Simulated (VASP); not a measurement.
# IrRu (R-3m) in VASP: single point with PBEsol

Aim: the single point of IrRu with PBEsol.

All numbers are computed with VASP 6.6.1; they aren't measurements. Logs are shortened: lines on timing, memory, paths and dates and some standing lists are left out, and cuts for length are marked.

### 1 The cell of the first run

Symmetry: R-3m, No. 166, trigonal system. The conventional cell has a = 2.696 Å, b = 2.696 Å, c = 13.277 Å, α = 90.00°, β = 90.00°, γ = 120.00°. Ru (site symmetry -3m) has 6 Ru at 2.70 Å and 6 Ir at 2.71 Å within 3.6 Å. Within 3.6 Å of Ir (site symmetry -3m) lie 6 Ir at 2.70 Å and 6 Ru at 2.71 Å.

### 2 Single point, PBEsol

Contents of INCAR:

```
SYSTEM = IrRu
  PREC = Accurate
  ENCUT = 500
  EDIFF = 1E-6
  ISMEAR = 0
  SIGMA = 0.1
  LREAL = .FALSE.
  LASPH = .TRUE.
  NELM = 120
  ALGO = Normal
  ISIF = 2
  LWAVE = .FALSE.
  LCHARG = .FALSE.
  GGA = PS
  NBANDS = 18
  GGA_COMPAT = .FALSE.
```

Contents of KPOINTS:

```
regular mesh
0
G
  6 6 6
  0 0 0
```

Contents of POSCAR:

```
IrRu
1.0
    1.3481429083      0.7783506710      4.4257826307
   -1.3481429083      0.7783506710      4.4257826307
    0.0000000000     -1.5567013420      4.4257826307
Ru Ir
1 1
Direct
    0.5000000000      0.5000000000      0.5000000000
    0.0000000000      0.0000000000      0.0000000000
```

Potentials or basis: VASP PAW PBE potentials, release 64 (Ru_pv, Ir).

Launch:

```sh
$ cat potpaw_PBE.64/Ru_pv/POTCAR potpaw_PBE.64/Ir/POTCAR > POTCAR
$ mpirun -np 1 vasp_std > vasp.out
```

OUTCAR:

```text
SYSTEM = IrRu
   PREC = Accurate
   ENCUT = 500
   EDIFF = 1E-6
   ISMEAR = 0
   LREAL = .FALSE.
   LASPH = .TRUE.
   NELM = 120
   ISIF = 2
   GGA = PS

 ion  position               nearest neighbor table
   1  0.500  0.500  0.500-   2 2.71   2 2.71   2 2.71   2 2.71   2 2.71   2 2.71
   2  0.000  0.000  0.000-   1 2.71   1 2.71   1 2.71   1 2.71   1 2.71   1 2.71

  LATTYP: Found a trigonal (rhomboedric) cell.
 ALAT       =     4.6915744652
 COS(alpha) =     0.8348553036

  Lattice vectors:

 A1 = (   1.3481429083,   0.7783506710,   4.4257826307)
 A2 = (  -1.3481429083,   0.7783506710,   4.4257826307)
 A3 = (   0.0000000000,  -1.5567013420,   4.4257826307)

Analysis of symmetry for initial positions (statically):
=====================================================================
 Subroutine PRICEL returns:
 Original cell was already a primitive cell.

 Routine SETGRP: Setting up the symmetry group for a
 trigonal (rhombohedral) supercell.

 Subroutine GETGRP returns: Found 12 space group operations
 (whereof 12 operations were pure point group operations)
 out of a pool of 12 trial point group operations.

The static configuration has the point symmetry D_3d.

Analysis of symmetry for dynamics (positions and initial velocities):
=====================================================================
 Subroutine PRICEL returns:
 Original cell was already a primitive cell.

 Routine SETGRP: Setting up the symmetry group for a
 trigonal (rhombohedral) supercell.

 Subroutine GETGRP returns: Found 12 space group operations
 (whereof 12 operations were pure point group operations)
 out of a pool of 12 trial point group operations.

The dynamic configuration has the point symmetry D_3d.

 Subroutine INISYM returns: Found 12 space group operations
 (whereof 12 operations are pure point group operations),
 and found     1 'primitive' translations

----------------------------------------------------------------------------------------

                                     Primitive cell

  volume of cell :      27.8646

  direct lattice vectors                    reciprocal lattice vectors
     1.348142908  0.778350671  4.425782631     0.370880562  0.214127993  0.075316246
    -1.348142908  0.778350671  4.425782631    -0.370880562  0.214127993  0.075316246
     0.000000000 -1.556701342  4.425782631     0.000000000 -0.428255985  0.075316246

  length of vectors
     4.691574465  4.691574465  4.691574465     0.434828386  0.434828386  0.434828386

  position of ions in fractional coordinates (direct lattice)
     0.500000000  0.500000000  0.500000000
     0.000000000  0.000000000  0.000000000

  ion indices of the primitive-cell ions
   primitive index   ion index
                 1           1
                 2           2

----------------------------------------------------------------------------------------

 KPOINTS: regular mesh

Automatic generation of k-mesh.
 Grid dimensions read from file:
 generate k-points for:    6    6    6

 Generating k-lattice:

  Cartesian coordinates                     Fractional coordinates (reciprocal lattice)
     0.061813427  0.035687999  0.012552708     0.166666667  0.000000000  0.000000000
    -0.061813427  0.035687999  0.012552708     0.000000000  0.166666667  0.000000000
     0.000000000 -0.071375998  0.012552708     0.000000000  0.000000000  0.166666667

  Length of vectors
     0.072471398  0.072471398  0.072471398

  Shift w.r.t. Gamma in fractional coordinates (k-lattice)
     0.000000000  0.000000000  0.000000000

 Subroutine IBZKPT returns following result:
 ===========================================

 Found     32 irreducible k-points:

 Following reciprocal coordinates:
            Coordinates               Weight
  0.000000  0.000000  0.000000      1.000000
  0.166667  0.000000 -0.000000      6.000000
  0.333333  0.000000 -0.000000      6.000000
  0.500000  0.000000  0.000000      3.000000
  0.166667  0.166667  0.000000      6.000000
  0.333333  0.166667 -0.000000     12.000000
[... 16 lines left out ...]
  0.500000  0.500000  0.166667      6.000000
 -0.333333  0.500000  0.166667     12.000000
 [... further k-points ...]
   k-points           NKPTS =     32   k-points in BZ     NKDIM =     32   number of bands    NBANDS=     18
   number of dos      NEDOS =    301   number of ions     NIONS =      2
   total plane-waves  NPLWV =  46656
   dimension x,y,z NGX =    36 NGY =   36 NGZ =   36
   dimension x,y,z NGXF=    72 NGYF=   72 NGZF=   72
   ions per type =               1   1
   NGX,Y,Z   is equivalent  to a cutoff of  12.76, 12.76, 12.76 a.u.
   NGXF,Y,Z  is equivalent  to a cutoff of  25.51, 25.51, 25.51 a.u.
 SYSTEM =  IrRu
   PREC   = accura    normal or accurate (medium, high low for compatibility)
   ISTART =      0    job   : 0-new  1-cont  2-samecut
   ICHARG =      2    charge: 1-file 2-atom 10-const
   ISPIN  =      1    spin polarized calculation?
   LNONCOLLINEAR =      F non collinear calculations
   LSORBIT =      F    spin-orbit coupling
   LASPH  =      T    aspherical Exc in radial PAW
   ENCUT  =  500.0 eV  36.75 Ry    6.06 a.u.   8.55  8.55  8.55*2*pi/ulx,y,z
   NELM   =    120;   NELMIN=  2; NELMDL= -5     # of ELM steps
   EDIFF  = 0.1E-05   stopping-criterion for ELM
   LREAL  =      F    real-space projection
   EDIFFG = 0.1E-04   stopping-criterion for IOM
   NSW    =      0    number of steps for IOM
   IBRION =     -1    ionic relax: 0-MD 1-quasi-New 2-CG
   NFREE  =      0    steps in history (QN), initial steepest desc. (CG)
   ISIF   =      2    stress and relaxation
   ISYM   =      2    0-nonsym 1-usesym 2-fastsym
   POTIM  = 0.5000    time-step for ionic-motion
   TEBEG  =    0.0;   TEEND  =   0.0 temperature during run
   PSTRESS=    0.0 pullay stress
   NELECT =      23.0000    total number of electrons
   NUPDOWN=      -1.0000    fix difference up-down
   EMIN   =  10.00;   EMAX   =-10.00  energy-range for DOS
   EFERMI =   0.00;   METHOD = LEGACY
   ISMEAR =     0;   SIGMA  =   0.10  broadening in eV -4-tet -1-fermi 0-gaus
   EFERMI_NEDOS =   21; number of points for ismear=-14 and -15
   IALGO  =     38    algorithm
   IMIX   =      4    mixing-type and parameters
     AMIX     =   0.40;   BMIX     =  1.00
     AMIX_MAG =   1.60;   BMIX_MAG =  1.00
  volume/ion in A,a.u.               =      13.93        94.02
  Fermi-wavevector in a.u.,A,eV,Ry     =   1.535677  2.902009 32.086678  2.358304
  Thomas-Fermi vector in A             =   2.642432
   LORBIT       =      0    0 simple, 1 ext, 2 COOP (PROOUT), +10 PAW based schemes
   GGA     = PS    functional components
   LHFCALC =     F    Hartree Fock is set to
   AEXX    =    0.0000 exact exchange contribution
   IVDW    =     0    specifies the selected vdW correction
   LEPSILON=     F    determine dielectric tensor
   LRPA    =     F    only Hartree local field effects (RPA)
 non-spin polarized calculation
 Gauss-broadening in eV      SIGMA  =   0.10
  energy-cutoff  :      500.00
  volume of cell :       27.86
 maximum number of plane-waves:       726
 NGX is ok and might be reduce to    36
   NGX = 17   NGY = 17   NGZ = 17

 number of electron      22.9999999 magnetization

 Free energy of the ion-electron system (eV)
  ---------------------------------------------------
  ext. energy  EPLUGINS =         0.00000000
  ---------------------------------------------------
  free energy    TOTEN  =       -19.84803137 eV

  energy without entropy =      -19.82771606  energy(sigma->0) =      -19.83787371

 E-fermi :  11.2730     XC(G=0): -14.1579

 val. band max:       11.2387515680   @ k =   0.5000   0.5000   0.1667
 cond. band min:      11.2779769855   @ k =  -0.1667   0.1667   0.1667
 fundamental gap:      0.0392254175
 Fermi energy:        11.2730401025

 k-point     1 :       0.0000    0.0000    0.0000
  band No.  band energies     occupation
      1     -31.8293      2.00000
      2     -31.3759      2.00000
      3     -31.3759      2.00000
      4       1.4193      2.00000
      5       4.4054      2.00000
      6       7.7402      2.00000
[... 10 lines left out ...]
     17      21.5296      0.00000
     18      25.6013      0.00000

 k-point     2 :       0.1667    0.0000   -0.0000
  band No.  band energies     occupation
      1     -31.8046      2.00000
      2     -31.5732      2.00000
      3     -31.4222      2.00000
      4       2.5060      2.00000
      5       5.2413      2.00000
      6       7.0665      2.00000
[... 10 lines left out ...]
     17      21.5289      0.00000
     18      26.9742      0.00000

 k-point     3 :       0.3333    0.0000   -0.0000
  band No.  band energies     occupation
      1     -31.9561      2.00000
      2     -31.7547      2.00000
      3     -31.5138      2.00000
      4       4.4625      2.00000
      5       5.8449      2.00000
      6       6.4859      2.00000
[... 10 lines left out ...]
     17      21.7151      0.00000
     18      23.0129      0.00000

 k-point     4 :       0.5000    0.0000    0.0000
  band No.  band energies     occupation
      1     -32.1421      2.00000
      2     -31.7296      2.00000
      3     -31.5591      2.00000
      4       4.6012      2.00000
      5       5.8802      2.00000
      6       6.0963      2.00000
[... 375 lines left out ...]
      4       4.9675      2.00000
      5       5.3092      2.00000
      6       5.8817      2.00000
[... 10 lines left out ...]
     17      21.5207      0.00000
     18      22.6053      0.00000

 k-point    23 :       0.5000    0.5000    0.1667
  band No.  band energies     occupation
      1     -31.9520      2.00000
      2     -31.7529      2.00000
      3     -31.5130      2.00000
      4       4.1671      2.00000
      5       4.9076      2.00000
      6       5.2796      2.00000
[... 10 lines left out ...]
     17      22.6394      0.00000
     18      24.7833      0.00000

 k-point    24 :      -0.3333    0.5000    0.1667
  band No.  band energies     occupation
      1     -32.0415      2.00000
      2     -31.7241      2.00000
      3     -31.6602      2.00000
      4       4.7813      2.00000
      5       4.9146      2.00000
      6       5.5565      2.00000
[... 10 lines left out ...]
     17      21.5175      0.00000
     18      22.1746      0.00000

 [... further k-points ...]

------------------------ aborting loop because EDIFF is reached ----------------------------------------

  FORCE on cell =-STRESS in cart. coord.  units (eV):
  Direction    XX          YY          ZZ          XY          YZ          ZX
  --------------------------------------------------------------------------------------
  -------------------------------------------------------------------------------------
  Total       -0.3423524     -0.3423524     -1.3938541      0.0000000     -0.0000000      0.0000000
  in kB      -19.6848164    -19.6848164    -80.1447954      0.0000000     -0.0000000      0.0000000
  external PRESSURE =     -39.8381427 kB  Pullay stress =       0.0000000 kB

 VOLUME and BASIS-vectors are now :
 -----------------------------------------------------------------------------
  energy-cutoff  :      500.00
  volume of cell :       27.86
      direct lattice vectors                 reciprocal lattice vectors
     1.348142908  0.778350671  4.425782631     0.370880562  0.214127993  0.075316246
    -1.348142908  0.778350671  4.425782631    -0.370880562  0.214127993  0.075316246
     0.000000000 -1.556701342  4.425782631     0.000000000 -0.428255985  0.075316246

 POSITION                                       TOTAL-FORCE (eV/Angst)
 -----------------------------------------------------------------------------------
      0.00000      0.00000      6.63867         0.000000      0.000000     -0.000000
      0.00000      0.00000      0.00000         0.000000     -0.000000      0.000000
 -----------------------------------------------------------------------------------
    total drift:                                0.000000     -0.000000      0.000000

  FREE ENERGIE OF THE ION-ELECTRON SYSTEM (eV)
  ---------------------------------------------------
  free  energy   TOTEN  =       -19.8480313656 eV

  energy  without entropy=      -19.8277160563  energy(sigma->0) =      -19.83787371
```

Wall time 57 s (1 thread of AMD EPYC 7R43 (Zen 3), shared host); peak memory 0.18 GiB.

What came out:

```
Free energy : -19.8480 eV
Pressure    : -4.0 GPa
```

Levels at points of the mesh, in eV from the Fermi level:
```csv
k point,band 8,band 9,band 10,band 11,band 12,band 13,band 14,band 15
"(0.00, 0.00, 0.00)",-3.19,-2.94,-2.94,-0.58,-0.58,0.04,1.35,1.35
"(0.50, 0.00, 0.00)",-3.13,-2.58,-1.60,-1.07,1.49,1.63,4.35,4.76
"(0.50, 0.50, 0.00)",-3.28,0.07,1.31,1.33,1.43,1.90,1.91,2.68
"(0.50, 0.50, 0.50)",-3.17,-3.17,-2.35,-2.35,-0.64,-0.64,-0.21,-0.21
```

Caveat: the k points lie up to 0.46 Å⁻¹ apart; the PAW data sets were made with another functional, which shifts forces and pressure a little; spin-orbit coupling is left out, which moves the levels of the heavy elements.
